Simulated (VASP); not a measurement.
# Li (Im-3m) in VASP: notebook

Aim: see how the results for Li move with the level of theory and the settings. Levels: PBE, RPBE, PBEsol. Tasks: single point.

All numbers are computed with VASP 6.6.1; they aren't measurements. Logs are shortened: lines on timing, memory, paths and dates and some standing lists are left out, and cuts for length are marked.

## (1) Starting point

Symmetry: Im-3m, No. 229, cubic system. The conventional cell has a = 3.509 Å, b = 3.509 Å, c = 3.509 Å, α = 90.00°, β = 90.00°, γ = 90.00°. Li (site symmetry m-3m) has 8 Li at 3.04 Å as nearest neighbours.

## (2) Single point, PBE

File INCAR:

```
PREC = Accurate
ENCUT = 520
EDIFF = 1E-6
ISMEAR = -1
SIGMA = 0.03
LREAL = False
LASPH = True
NELM = 100
ALGO = Normal
ISIF = 2
LWAVE = False
LCHARG = False
GGA = PE
NBANDS = 8
```

File KPOINTS:

```
Automatic mesh
0
Gamma
  7 7 7
```

File POSCAR:

```
Li
1.0
   -1.7546500000      1.7546500000      1.7546500000
    1.7546500000     -1.7546500000      1.7546500000
    1.7546500000      1.7546500000     -1.7546500000
Li
1
Direct
    0.0000000000      0.0000000000      0.0000000000
```

Potentials or basis: VASP PAW PBE potentials, release 64 (Li_sv).

Started as:

```sh
$ cat potpaw_PBE.64/Li_sv/POTCAR > POTCAR
$ mpirun -np 1 vasp_std > vasp.out
```

OUTCAR:

```text
PREC = Accurate
   ENCUT = 520
   EDIFF = 1E-6
   ISMEAR = -1
   LREAL = False
   LASPH = True
   NELM = 100
   ISIF = 2
   GGA = PE

 ion  position               nearest neighbor table
   1  0.000  0.000  0.000-

  LATTYP: Found a body centered cubic cell.
 ALAT       =     3.5093000000

  Lattice vectors:

 A1 = (  -1.7546500000,   1.7546500000,   1.7546500000)
 A2 = (   1.7546500000,  -1.7546500000,   1.7546500000)
 A3 = (   1.7546500000,   1.7546500000,  -1.7546500000)

Analysis of symmetry for initial positions (statically):
=====================================================================
 Subroutine PRICEL returns:
 Original cell was already a primitive cell.

 Routine SETGRP: Setting up the symmetry group for a
 body centered cubic supercell.

 Subroutine GETGRP returns: Found 48 space group operations
 (whereof 48 operations were pure point group operations)
 out of a pool of 48 trial point group operations.

The static configuration has the point symmetry O_h .

Analysis of symmetry for dynamics (positions and initial velocities):
=====================================================================
 Subroutine PRICEL returns:
 Original cell was already a primitive cell.

 Routine SETGRP: Setting up the symmetry group for a
 body centered cubic supercell.

 Subroutine GETGRP returns: Found 48 space group operations
 (whereof 48 operations were pure point group operations)
 out of a pool of 48 trial point group operations.

The dynamic configuration has the point symmetry O_h .

 Subroutine INISYM returns: Found 48 space group operations
 (whereof 48 operations are pure point group operations),
 and found     1 'primitive' translations

----------------------------------------------------------------------------------------

                                     Primitive cell

  volume of cell :      21.6088

  direct lattice vectors                    reciprocal lattice vectors
    -1.754650000  1.754650000  1.754650000     0.000000000  0.284957114  0.284957114
     1.754650000 -1.754650000  1.754650000     0.284957114  0.000000000  0.284957114
     1.754650000  1.754650000 -1.754650000     0.284957114  0.284957114  0.000000000

  length of vectors
     3.039142950  3.039142950  3.039142950     0.402990215  0.402990215  0.402990215

  position of ions in fractional coordinates (direct lattice)
     0.000000000  0.000000000  0.000000000

  ion indices of the primitive-cell ions
[... 70 lines left out ...]
   LREAL  =      F    real-space projection
   EDIFFG = 0.1E-04   stopping-criterion for IOM
   NSW    =      0    number of steps for IOM
   IBRION =     -1    ionic relax: 0-MD 1-quasi-New 2-CG
   NFREE  =      0    steps in history (QN), initial steepest desc. (CG)
   ISIF   =      2    stress and relaxation
   ISYM   =      2    0-nonsym 1-usesym 2-fastsym
   POTIM  = 0.5000    time-step for ionic-motion
   TEBEG  =    0.0;   TEEND  =   0.0 temperature during run
   PSTRESS=    0.0 pullay stress
   NELECT =       3.0000    total number of electrons
   NUPDOWN=      -1.0000    fix difference up-down
   EMIN   =  10.00;   EMAX   =-10.00  energy-range for DOS
   EFERMI =   0.00;   METHOD = LEGACY
   ISMEAR =    -1;   SIGMA  =   0.03  broadening in eV -4-tet -1-fermi 0-gaus
   EFERMI_NEDOS =   21; number of points for ismear=-14 and -15
   IALGO  =     38    algorithm
   IMIX   =      4    mixing-type and parameters
     AMIX     =   0.40;   BMIX     =  1.00
     AMIX_MAG =   1.60;   BMIX_MAG =  1.00
  volume/ion in A,a.u.               =      21.61       145.82
  Fermi-wavevector in a.u.,A,eV,Ry     =   0.847692  1.601906  9.776898  0.718582
  Thomas-Fermi vector in A             =   1.963238
   LORBIT       =      0    0 simple, 1 ext, 2 COOP (PROOUT), +10 PAW based schemes
   GGA     = PE    functional components
   LHFCALC =     F    Hartree Fock is set to
   AEXX    =    0.0000 exact exchange contribution
   IVDW    =     0    specifies the selected vdW correction
   LEPSILON=     F    determine dielectric tensor
   LRPA    =     F    only Hartree local field effects (RPA)
 non-spin polarized calculation
  energy-cutoff  :      520.00
  volume of cell :       21.61
 maximum number of plane-waves:       603
   NGX = 11   NGY = 11   NGZ = 11

 number of electron       2.9999991 magnetization

 Free energy of the ion-electron system (eV)
  ---------------------------------------------------
  ext. energy  EPLUGINS =         0.00000000
  ---------------------------------------------------
  free energy    TOTEN  =        -1.90346432 eV

  energy without entropy =       -1.90115733  energy(sigma->0) =       -1.90231083

 E-fermi :   0.4308     XC(G=0):  -6.8905

 val. band max:        0.3945324285   @ k =  -0.2857   0.4286   0.1429
 cond. band min:       0.6352545004   @ k =  -0.4286   0.4286   0.1429
 fundamental gap:      0.2407220719
 Fermi energy:         0.4307671782

 k-point     1 :       0.0000    0.0000    0.0000
  band No.  band energies     occupation
      1     -46.1876      2.00000
      2      -3.0246      2.00000
      3      14.4009      0.00000
      4      14.4009      0.00000
      5      14.4010      0.00000
      6      19.0433      0.00000
      7      19.0433      0.00000
      8      19.0434      0.00000
[... 199 lines left out ...]
 k-point    20 :      -0.4286    0.4286    0.4286
  band No.  band energies     occupation
      1     -46.1633      2.00000
      2       3.9743      0.00000
      3       5.9852      0.00000
      4       5.9852      0.00000
      5       8.1964      0.00000
      6      10.0038      0.00000
      7      13.3364      0.00000
      8      25.9565      0.00000

------------------------ aborting loop because EDIFF is reached ----------------------------------------

  FORCE on cell =-STRESS in cart. coord.  units (eV):
  Direction    XX          YY          ZZ          XY          YZ          ZX
  --------------------------------------------------------------------------------------
  -------------------------------------------------------------------------------------
  Total       -0.1151296     -0.1151296     -0.1151296      0.0000000     -0.0000000      0.0000000
  in kB       -8.5362316     -8.5362316     -8.5362316      0.0000000     -0.0000000      0.0000000
  external PRESSURE =      -8.5362316 kB  Pullay stress =       0.0000000 kB

 VOLUME and BASIS-vectors are now :
 -----------------------------------------------------------------------------
  energy-cutoff  :      520.00
  volume of cell :       21.61
      direct lattice vectors                 reciprocal lattice vectors
    -1.754650000  1.754650000  1.754650000     0.000000000  0.284957114  0.284957114
     1.754650000 -1.754650000  1.754650000     0.284957114  0.000000000  0.284957114
     1.754650000  1.754650000 -1.754650000     0.284957114  0.284957114  0.000000000

 POSITION                                       TOTAL-FORCE (eV/Angst)
 -----------------------------------------------------------------------------------
      0.00000      0.00000      0.00000         0.000000      0.000000      0.000000
 -----------------------------------------------------------------------------------
    total drift:                               -0.000000      0.000000     -0.000000

  FREE ENERGIE OF THE ION-ELECTRON SYSTEM (eV)
  ---------------------------------------------------
  free  energy   TOTEN  =        -1.9034643210 eV

  energy  without entropy=       -1.9011573346  energy(sigma->0) =       -1.90231083
```

stdout:

```text
POSCAR found type information on POSCAR Li
 POSCAR found :  1 types and       1 ions
 scaLAPACK will be used
 LDA part: xc-table for (Slater+PW92), standard interpolation
 POSCAR, INCAR and KPOINTS ok, starting setup
 FFT: planning ... GRIDC
 FFT: planning ... GRID_SOFT
 FFT: planning ... GRID
 WAVECAR not read
 entering main loop
```

Run time: 2.3 s. Hardware: 1 thread of Intel Xeon Platinum 8488C (Sapphire Rapids), shared host; peak memory 0.09 GiB.

Results:

```yaml
Free_energy: -1.9035 eV
Band_gap_on_the_k_mesh: none (metal or under the smearing width)
```

Levels at points of the mesh, in eV from the Fermi level:
```
           k point  band 1  band 2  band 3  band 4  band 5
(0.00, 0.00, 0.00)  -46.62   -3.46   13.97   13.97   13.97
```

Caveat: the k mesh is coarse (spacing up to 0.36 Å⁻¹), so the values aren't converged; the cutoff is under 1.25 times the usual one of these potentials, so pressure, stress and relaxed cells hold a basis-set (Pulay) error.

## (3) Single point, PBE

File INCAR:

```
ALGO = Normal
EDIFF = 1E-6
ENCUT = 520
GGA = PE
ISIF = 2
ISMEAR = 0
LASPH = True
LCHARG = False
LREAL = False
LWAVE = False
NBANDS = 8
NELM = 60
PREC = Accurate
SIGMA = 0.016
```

File KPOINTS:

```
k-points
0
Gamma
  11 11 11
```

POSCAR is that of step 2.

Potentials or basis: VASP PAW PBE potentials, release 64 (Li_sv).

Started as:

```sh
$ cat potpaw_PBE.64/Li_sv/POTCAR > POTCAR
$ mpirun -np 1 vasp_std > vasp.out
```

Wall time 4 s (1 thread of Intel Xeon Platinum 8488C (Sapphire Rapids), shared host); peak memory 0.1 GiB.

It converged, with:

```yaml
Free_energy: -1.9040 eV
Band_gap_on_the_k_mesh: none (metal or under the smearing width)
```

Levels at points of the mesh, in eV from the Fermi level:
```
           k point  band 1  band 2  band 3  band 4  band 5  band 6
(0.00, 0.00, 0.00)  -46.63   -3.46   13.96   13.96   13.96   18.60
```

Caveat: the cutoff is under 1.25 times the usual one of these potentials, so pressure, stress and relaxed cells hold a basis-set (Pulay) error.

## (4) Single point, RPBE

File INCAR:

```
  ALGO = Fast
  EDIFF = 1E-6
  ENCUT = 520
  GGA = RP
  ISIF = 2
  ISMEAR = -1
  LASPH = T
  LCHARG = T
  LELF = T
  LREAL = F
  LVHAR = T
  LWAVE = F
  NBANDS = 8
  NELM = 80
  PREC = Accurate
  SIGMA = 0.05
```

KPOINTS is that of step 3.

POSCAR is that of step 3.

Started as:

```sh
$ cat potpaw_PBE.64/Li_sv/POTCAR > POTCAR
$ mpirun -np 1 vasp_std > vasp.out
```

It took 5.9 s on 1 thread of Intel Xeon Platinum 8488C (Sapphire Rapids), shared host; peak memory 0.1 GiB.

Results (log left out):

```yaml
Free_energy: -1.8161 eV
Band_gap_on_the_k_mesh: none (metal or under the smearing width)
```

Levels at points of the mesh, in eV from the Fermi level:
| k point | band 1 | band 2 | band 3 | band 4 | band 5 |
| --- | --- | --- | --- | --- | --- |
| (0.00, 0.00, 0.00) | -46.85 | -3.51 | 14.16 | 14.16 | 14.16 |

Caveat: the cutoff is under 1.25 times the usual one of these potentials, so pressure, stress and relaxed cells hold a basis-set (Pulay) error; the PAW data sets were made with another functional, which shifts forces and pressure a little.

## (5) Single point, PBEsol

File INCAR:

```
SYSTEM = Li
ALGO = Normal ; EDIFF = 1E-7
ENCUT = 520 ; GGA = PS
ISIF = 2 ; ISMEAR = -1
LASPH = .True. ; LCHARG = .True.
LELF = .True. ; LREAL = .False.
LVHAR = .True. ; LWAVE = .False.
NBANDS = 8 ; NELM = 80
PREC = Accurate ; SIGMA = 0.05
```

File KPOINTS:

```
k-points
0
Gamma
  9 9 9
  0 0 0
```

POSCAR is that of step 4.

Started as:

```sh
$ cat potpaw_PBE.64/Li_sv/POTCAR > POTCAR
$ mpirun -np 1 vasp_std > vasp.out
```

It took 2.6 s on 1 thread of Intel Xeon 6975P-C (Granite Rapids), shared host; peak memory 0.13 GiB.

The run converged. Its results:

| Quantity | Value |
| --- | --- |
| Free energy | -1.9679 eV |
| Band gap on the k mesh | none (metal or under the smearing width) |

Levels at points of the mesh, in eV from the Fermi level:
| k point | band 1 | band 2 | band 3 | band 4 | band 5 |
| --- | --- | --- | --- | --- | --- |
| (0.00, 0.00, 0.00) | -46.01 | -3.45 | 14.00 | 14.00 | 14.00 |

Caveat: the cutoff is under 1.25 times the usual one of these potentials, so pressure, stress and relaxed cells hold a basis-set (Pulay) error; the PAW data sets were made with another functional, which shifts forces and pressure a little.

## (6) Overview

| level | k mesh | smearing | mesh quality | gap on the mesh (eV) |
| --- | --- | --- | --- | --- |
| PBE | 7 × 7 × 7 | fermi-dirac 0.03 eV | coarse | none |
| PBE | 11 × 11 × 11 | gaussian 0.016 eV | not flagged | none |
| RPBE | 11 × 11 × 11 | fermi-dirac 0.05 eV | not flagged | none |
| PBEsol | 9 × 9 × 9 | fermi-dirac 0.05 eV | not flagged | none |

Alike in all rows: task single point; potentials or basis VASP PAW PBE potentials, release 64 (Li_sv); no spin polarisation; cell as given; cutoff (eV) 520.

Caveats: some runs use coarse meshes; the cutoff is under 1.25 times the usual one of these potentials, so pressure, stress and relaxed cells hold a basis-set (Pulay) error; the PAW data sets were made with another functional, which shifts forces and pressure a little (some runs).

Total energies depend on the potentials used, so only differences within one code and one set of settings carry meaning.
